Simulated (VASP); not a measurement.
# LiPb (R-3m) in VASP: notebook, part 2 of 2

VASP 6.6.1. The steps go on from the part before.

## (5) Single point, PBEsol (strain -0.030 along x and y, +0.030 along z, atoms carried along)

Input file INCAR:

```
SYSTEM = LiPb
ALGO = Normal ; EDIFF = 1E-6
ENCUT = 520 ; GGA = PS
ISIF = 2 ; ISMEAR = 0
LASPH = .True. ; LCHARG = .True.
LELF = .True. ; LREAL = .False.
LVHAR = .True. ; LWAVE = .False.
NBANDS = 16 ; NELM = 100
PREC = Accurate ; SIGMA = 0.15
```

Input file KPOINTS:

```
k-points
0
Gamma
  12 12 12
  0 0 0
```

Input file POSCAR:

```
LiPb
1.0
    2.4186952754      1.3964343683      2.1245501000
   -2.4186952754      1.3964343683      2.1245501000
    0.0000000000     -2.7928687367      2.1245501000
Li Pb
1 1
Direct
    0.5000000000      0.5000000000      0.5000000000
    0.0000000000      0.0000000000      0.0000000000
```

Potentials or basis: VASP PAW PBE potentials, release 64 (Li_sv, Pb_d).

On the command line:

```
cat potpaw_PBE.64/Li_sv/POTCAR potpaw_PBE.64/Pb_d/POTCAR > POTCAR
mpirun -np 1 vasp_std > vasp.out
```

OUTCAR:

```text
SYSTEM = LiPb
   EDIFF = 1E-6
   ENCUT = 520
   GGA = PS
   ISIF = 2
   ISMEAR = 0
   LASPH = .True.
   LREAL = .False.
   NELM = 100
   PREC = Accurate

 ion  position               nearest neighbor table
   1  0.500  0.500  0.500-   2 2.99   2 2.99   2 2.99   2 2.99   2 2.99   2 2.99   2 3.19   2 3.19

   2  0.000  0.000  0.000-   1 2.99   1 2.99   1 2.99   1 2.99   1 2.99   1 2.99   1 3.19   1 3.19

  LATTYP: Found a trigonal (rhomboedric) cell.
 ALAT       =     3.5091065683
 COS(alpha) =     0.0498346405

  Lattice vectors:

 A1 = (   2.4186952754,   1.3964343683,   2.1245501000)
 A2 = (  -2.4186952754,   1.3964343683,   2.1245501000)
 A3 = (   0.0000000000,  -2.7928687367,   2.1245501000)

Analysis of symmetry for initial positions (statically):
=====================================================================
 Subroutine PRICEL returns:
 Original cell was already a primitive cell.

 Routine SETGRP: Setting up the symmetry group for a
 trigonal (rhombohedral) supercell.

 Subroutine GETGRP returns: Found 12 space group operations
 (whereof 12 operations were pure point group operations)
 out of a pool of 12 trial point group operations.

The static configuration has the point symmetry D_3d.

Analysis of symmetry for dynamics (positions and initial velocities):
=====================================================================
 Subroutine PRICEL returns:
 Original cell was already a primitive cell.

 Routine SETGRP: Setting up the symmetry group for a
 trigonal (rhombohedral) supercell.

 Subroutine GETGRP returns: Found 12 space group operations
 (whereof 12 operations were pure point group operations)
 out of a pool of 12 trial point group operations.

The dynamic configuration has the point symmetry D_3d.

 Subroutine INISYM returns: Found 12 space group operations
 (whereof 12 operations are pure point group operations),
 and found     1 'primitive' translations

----------------------------------------------------------------------------------------

                                     Primitive cell

  volume of cell :      43.0546

  direct lattice vectors                    reciprocal lattice vectors
     2.418695275  1.396434368  2.124550100     0.206723023  0.119351593  0.156895963
    -2.418695275  1.396434368  2.124550100    -0.206723023  0.119351593  0.156895963
     0.000000000 -2.792868737  2.124550100     0.000000000 -0.238703186  0.156895963

  length of vectors
     3.509106568  3.509106568  3.509106568     0.285649356  0.285649356  0.285649356

  position of ions in fractional coordinates (direct lattice)
     0.500000000  0.500000000  0.500000000
     0.000000000  0.000000000  0.000000000

  ion indices of the primitive-cell ions
   primitive index   ion index
                 1           1
                 2           2

----------------------------------------------------------------------------------------

 KPOINTS: k-points

Automatic generation of k-mesh.
 Grid dimensions read from file:
 generate k-points for:   12   12   12

 Generating k-lattice:

  Cartesian coordinates                     Fractional coordinates (reciprocal lattice)
     0.017226919  0.009945966  0.013074664     0.083333333 -0.000000000 -0.000000000
    -0.017226919  0.009945966  0.013074664    -0.000000000  0.083333333 -0.000000000
     0.000000000 -0.019891932  0.013074664    -0.000000000 -0.000000000  0.083333333

  Length of vectors
     0.023804113  0.023804113  0.023804113

  Shift w.r.t. Gamma in fractional coordinates (k-lattice)
     0.000000000  0.000000000  0.000000000

 Subroutine IBZKPT returns following result:
 ===========================================

 Found    189 irreducible k-points:

 Following reciprocal coordinates:
            Coordinates               Weight
  0.000000  0.000000  0.000000      1.000000
  0.083333 -0.000000  0.000000      6.000000
  0.166667  0.000000  0.000000      6.000000
  0.250000 -0.000000  0.000000      6.000000
  0.333333 -0.000000  0.000000      6.000000
  0.416667  0.000000  0.000000      6.000000
[... 16 lines left out ...]
  0.500000  0.166667  0.000000     12.000000
 -0.416667  0.166667  0.000000     12.000000
 [... further k-points ...]
   k-points           NKPTS =    189   k-points in BZ     NKDIM =    189   number of bands    NBANDS=     16
   number of dos      NEDOS =    301   number of ions     NIONS =      2
   total plane-waves  NPLWV =  21952
   dimension x,y,z NGX =    28 NGY =   28 NGZ =   28
   dimension x,y,z NGXF=    56 NGYF=   56 NGZF=   56
   ions per type =               1   1
   NGX,Y,Z   is equivalent  to a cutoff of  13.27, 13.27, 13.27 a.u.
   NGXF,Y,Z  is equivalent  to a cutoff of  26.53, 26.53, 26.53 a.u.
 SYSTEM =  LiPb
   PREC   = accura    normal or accurate (medium, high low for compatibility)
   ISTART =      0    job   : 0-new  1-cont  2-samecut
   ICHARG =      2    charge: 1-file 2-atom 10-const
   ISPIN  =      1    spin polarized calculation?
   LNONCOLLINEAR =      F non collinear calculations
   LSORBIT =      F    spin-orbit coupling
   LASPH  =      T    aspherical Exc in radial PAW
   ENCUT  =  520.0 eV  38.22 Ry    6.18 a.u.   6.52  6.52  6.52*2*pi/ulx,y,z
   NELM   =    100;   NELMIN=  2; NELMDL= -5     # of ELM steps
   EDIFF  = 0.1E-05   stopping-criterion for ELM
   LREAL  =      F    real-space projection
   EDIFFG = 0.1E-04   stopping-criterion for IOM
   NSW    =      0    number of steps for IOM
   IBRION =     -1    ionic relax: 0-MD 1-quasi-New 2-CG
   NFREE  =      0    steps in history (QN), initial steepest desc. (CG)
   ISIF   =      2    stress and relaxation
   ISYM   =      2    0-nonsym 1-usesym 2-fastsym
   POTIM  = 0.5000    time-step for ionic-motion
   TEBEG  =    0.0;   TEEND  =   0.0 temperature during run
   PSTRESS=    0.0 pullay stress
   NELECT =      17.0000    total number of electrons
   NUPDOWN=      -1.0000    fix difference up-down
   EMIN   =  10.00;   EMAX   =-10.00  energy-range for DOS
   EFERMI =   0.00;   METHOD = LEGACY
   ISMEAR =     0;   SIGMA  =   0.15  broadening in eV -4-tet -1-fermi 0-gaus
   EFERMI_NEDOS =   21; number of points for ismear=-14 and -15
   IALGO  =     38    algorithm
   IMIX   =      4    mixing-type and parameters
     AMIX     =   0.40;   BMIX     =  1.00
     AMIX_MAG =   1.60;   BMIX_MAG =  1.00
  volume/ion in A,a.u.               =      21.53       145.27
  Fermi-wavevector in a.u.,A,eV,Ry     =   1.201023  2.269604 19.625795  1.442455
  Thomas-Fermi vector in A             =   2.336843
   LORBIT       =      0    0 simple, 1 ext, 2 COOP (PROOUT), +10 PAW based schemes
   GGA     = PS    functional components
   LHFCALC =     F    Hartree Fock is set to
   AEXX    =    0.0000 exact exchange contribution
   IVDW    =     0    specifies the selected vdW correction
   LEPSILON=     F    determine dielectric tensor
   LRPA    =     F    only Hartree local field effects (RPA)
 non-spin polarized calculation
 Gauss-broadening in eV      SIGMA  =   0.15
  energy-cutoff  :      520.00
  volume of cell :       43.05
 maximum number of plane-waves:      1177
 NGX is ok and might be reduce to    28
   NGX = 13   NGY = 13   NGZ = 13

 number of electron      17.0000010 magnetization

 Free energy of the ion-electron system (eV)
  ---------------------------------------------------
  ext. energy  EPLUGINS =         0.00000000
  ---------------------------------------------------
  free energy    TOTEN  =        -6.53258246 eV

  energy without entropy =       -6.52278100  energy(sigma->0) =       -6.52768173

 E-fermi :   5.6858     XC(G=0):  -9.6889

 val. band max:        5.6852627174   @ k =   0.5000   0.2500   0.0000
 cond. band min:       5.6890626171   @ k =  -0.4167   0.3333   0.3333
 fundamental gap:      0.0037998998
 Fermi energy:         5.6857881071

 k-point     1 :       0.0000    0.0000    0.0000
  band No.  band energies     occupation
      1     -40.2995      2.00000
      2     -11.1779      2.00000
      3     -11.1779      2.00000
      4     -10.9166      2.00000
      5     -10.9166      2.00000
      6     -10.9051      2.00000
[... 8 lines left out ...]
     15      18.6429      0.00000
     16      18.6429      0.00000
[... 419 lines left out ...]
 k-point    24 :      -0.4167    0.1667    0.0000
  band No.  band energies     occupation
      1     -40.2978      2.00000
      2     -11.1243      2.00000
      3     -11.0176      2.00000
      4     -10.9877      2.00000
      5     -10.9354      2.00000
      6     -10.9224      2.00000
[... 8 lines left out ...]
     15      16.9230      0.00000
     16      17.5097      0.00000

 [... further k-points ...]

------------------------ aborting loop because EDIFF is reached ----------------------------------------

  FORCE on cell =-STRESS in cart. coord.  units (eV):
  Direction    XX          YY          ZZ          XY          YZ          ZX
  --------------------------------------------------------------------------------------
  -------------------------------------------------------------------------------------
  Total        0.2925093      0.2925093     -0.3147153      0.0000000      0.0000000      0.0000000
  in kB       10.8850484     10.8850484    -11.7113920      0.0000000      0.0000000      0.0000000
  external PRESSURE =       3.3529016 kB  Pullay stress =       0.0000000 kB

 VOLUME and BASIS-vectors are now :
 -----------------------------------------------------------------------------
  energy-cutoff  :      520.00
  volume of cell :       43.05
      direct lattice vectors                 reciprocal lattice vectors
     2.418695275  1.396434368  2.124550100     0.206723023  0.119351593  0.156895963
    -2.418695275  1.396434368  2.124550100    -0.206723023  0.119351593  0.156895963
     0.000000000 -2.792868737  2.124550100     0.000000000 -0.238703186  0.156895963

 POSITION                                       TOTAL-FORCE (eV/Angst)
 -----------------------------------------------------------------------------------
      0.00000     -0.00000      3.18683         0.000000      0.000000     -0.000000
      0.00000      0.00000      0.00000         0.000000     -0.000000      0.000000
 -----------------------------------------------------------------------------------
    total drift:                               -0.000000     -0.000000      0.000000

  FREE ENERGIE OF THE ION-ELECTRON SYSTEM (eV)
  ---------------------------------------------------
  free  energy   TOTEN  =        -6.5325824570 eV

  energy  without entropy=       -6.5227809989  energy(sigma->0) =       -6.52768173
```

stdout:

```text
POSCAR found type information on POSCAR LiPb
 POSCAR found :  2 types and       2 ions
 scaLAPACK will be used
 -----------------------------------------------------------------------------
|                                                                             |
|                                                                             |
|     You enforced a specific xc type in the INCAR file but a different       |
|     I HOPE YOU KNOW WHAT YOU ARE DOING!                                     |
|                                                                             |
 -----------------------------------------------------------------------------

 LDA part: xc-table for (Slater+PW92), standard interpolation
 POSCAR, INCAR and KPOINTS ok, starting setup
 FFT: planning ... GRIDC
 FFT: planning ... GRID_SOFT
 FFT: planning ... GRID
 WAVECAR not read
 entering main loop
```

Wall time 98 s (1 thread of AMD EPYC 7R43 (Zen 3), shared host); peak memory 0.21 GiB.

What came out:

| Item | Value |
| --- | --- |
| Free energy | -6.5326 eV |
| Band gap on the k mesh | none (metal or under the smearing width) |

Caveat: the cutoff is under 1.25 times the usual one of these potentials, so pressure, stress and relaxed cells hold a basis-set (Pulay) error; the PAW data sets were made with another functional, which shifts forces and pressure a little. The run has no spin-orbit coupling, so splittings on Pb are missing.

## (6) Single point, PBEsol (strain +0.000 along x and y, -0.030 along z, atoms carried along)

Input file INCAR:

```
  ALGO = Normal
  EDIFF = 1E-6
  ENCUT = 520
  GGA = PS
  ISIF = 2
  ISMEAR = 0
  LASPH = T
  LCHARG = T
  LELF = T
  LREAL = F
  LVHAR = T
  LWAVE = F
  NBANDS = 16
  NELM = 60
  PREC = Accurate
  SIGMA = 0.15
```

Input file KPOINTS:

```
k-points
0
Gamma
  12 12 12
```

Input file POSCAR:

```
LiPb
1.0
    2.4935002839      1.4396230601      2.0007899000
   -2.4935002839      1.4396230601      2.0007899000
    0.0000000000     -2.8792461203      2.0007899000
Li Pb
1 1
Direct
    0.5000000000      0.5000000000      0.5000000000
    0.0000000000      0.0000000000      0.0000000000
```

Potentials or basis: VASP PAW PBE potentials, release 64 (Li_sv, Pb_d).

On the command line:

```
cat potpaw_PBE.64/Li_sv/POTCAR potpaw_PBE.64/Pb_d/POTCAR > POTCAR
mpirun -np 1 vasp_std > vasp.out
```

Run time: 89 s. Hardware: 1 thread of AMD EPYC 7R43 (Zen 3), shared host; peak memory 0.21 GiB.

The run converged. Its results:

* Free energy: -6.5476 eV
* Band gap on the k mesh: none (metal or under the smearing width)

Levels at points of the mesh, in eV from the Fermi level:
```csv
k point,band 5,band 6,band 7,band 8,band 9,band 10,band 11,band 12,band 13,band 14
"(0.00, 0.00, 0.00)",-16.61,-16.61,-10.69,2.19,2.31,2.31,5.67,6.49,6.49,12.84
"(0.50, 0.00, 0.00)",-16.64,-16.60,-9.11,-4.11,4.64,4.71,6.07,7.36,7.40,8.20
"(0.50, 0.50, 0.00)",-16.68,-16.48,-7.34,-2.93,-2.84,2.29,6.59,8.42,8.97,9.12
"(0.50, 0.50, 0.50)",-16.47,-16.47,-5.71,-0.71,-0.71,-0.56,2.44,2.44,2.59,6.32
```

Caveat: the cutoff is under 1.25 times the usual one of these potentials, so pressure, stress and relaxed cells hold a basis-set (Pulay) error; the PAW data sets were made with another functional, which shifts forces and pressure a little.

## (7) Overview

| cell | gap on the mesh (eV) |
| --- | --- |
| strain -0.015 along x and y, -0.030 along z, atoms carried along | none |
| strain -0.030 along x and y, +0.015 along z, atoms carried along | none |
| strain -0.015 along x and y, -0.015 along z, atoms carried along | none |
| strain -0.030 along x and y, +0.030 along z, atoms carried along | none |
| strain +0.000 along x and y, -0.030 along z, atoms carried along | none |

Alike in all rows: task single point; level PBEsol; potentials or basis VASP PAW PBE potentials, release 64 (Li_sv, Pb_d); no spin polarisation; k mesh 12 × 12 × 12; cutoff (eV) 520; smearing gaussian 0.15 eV.

Caveats: the cutoff is under 1.25 times the usual one of these potentials, so pressure, stress and relaxed cells hold a basis-set (Pulay) error; the PAW data sets were made with another functional, which shifts forces and pressure a little.

Total energies depend on the potentials used, so only differences within one code and one set of settings carry meaning.
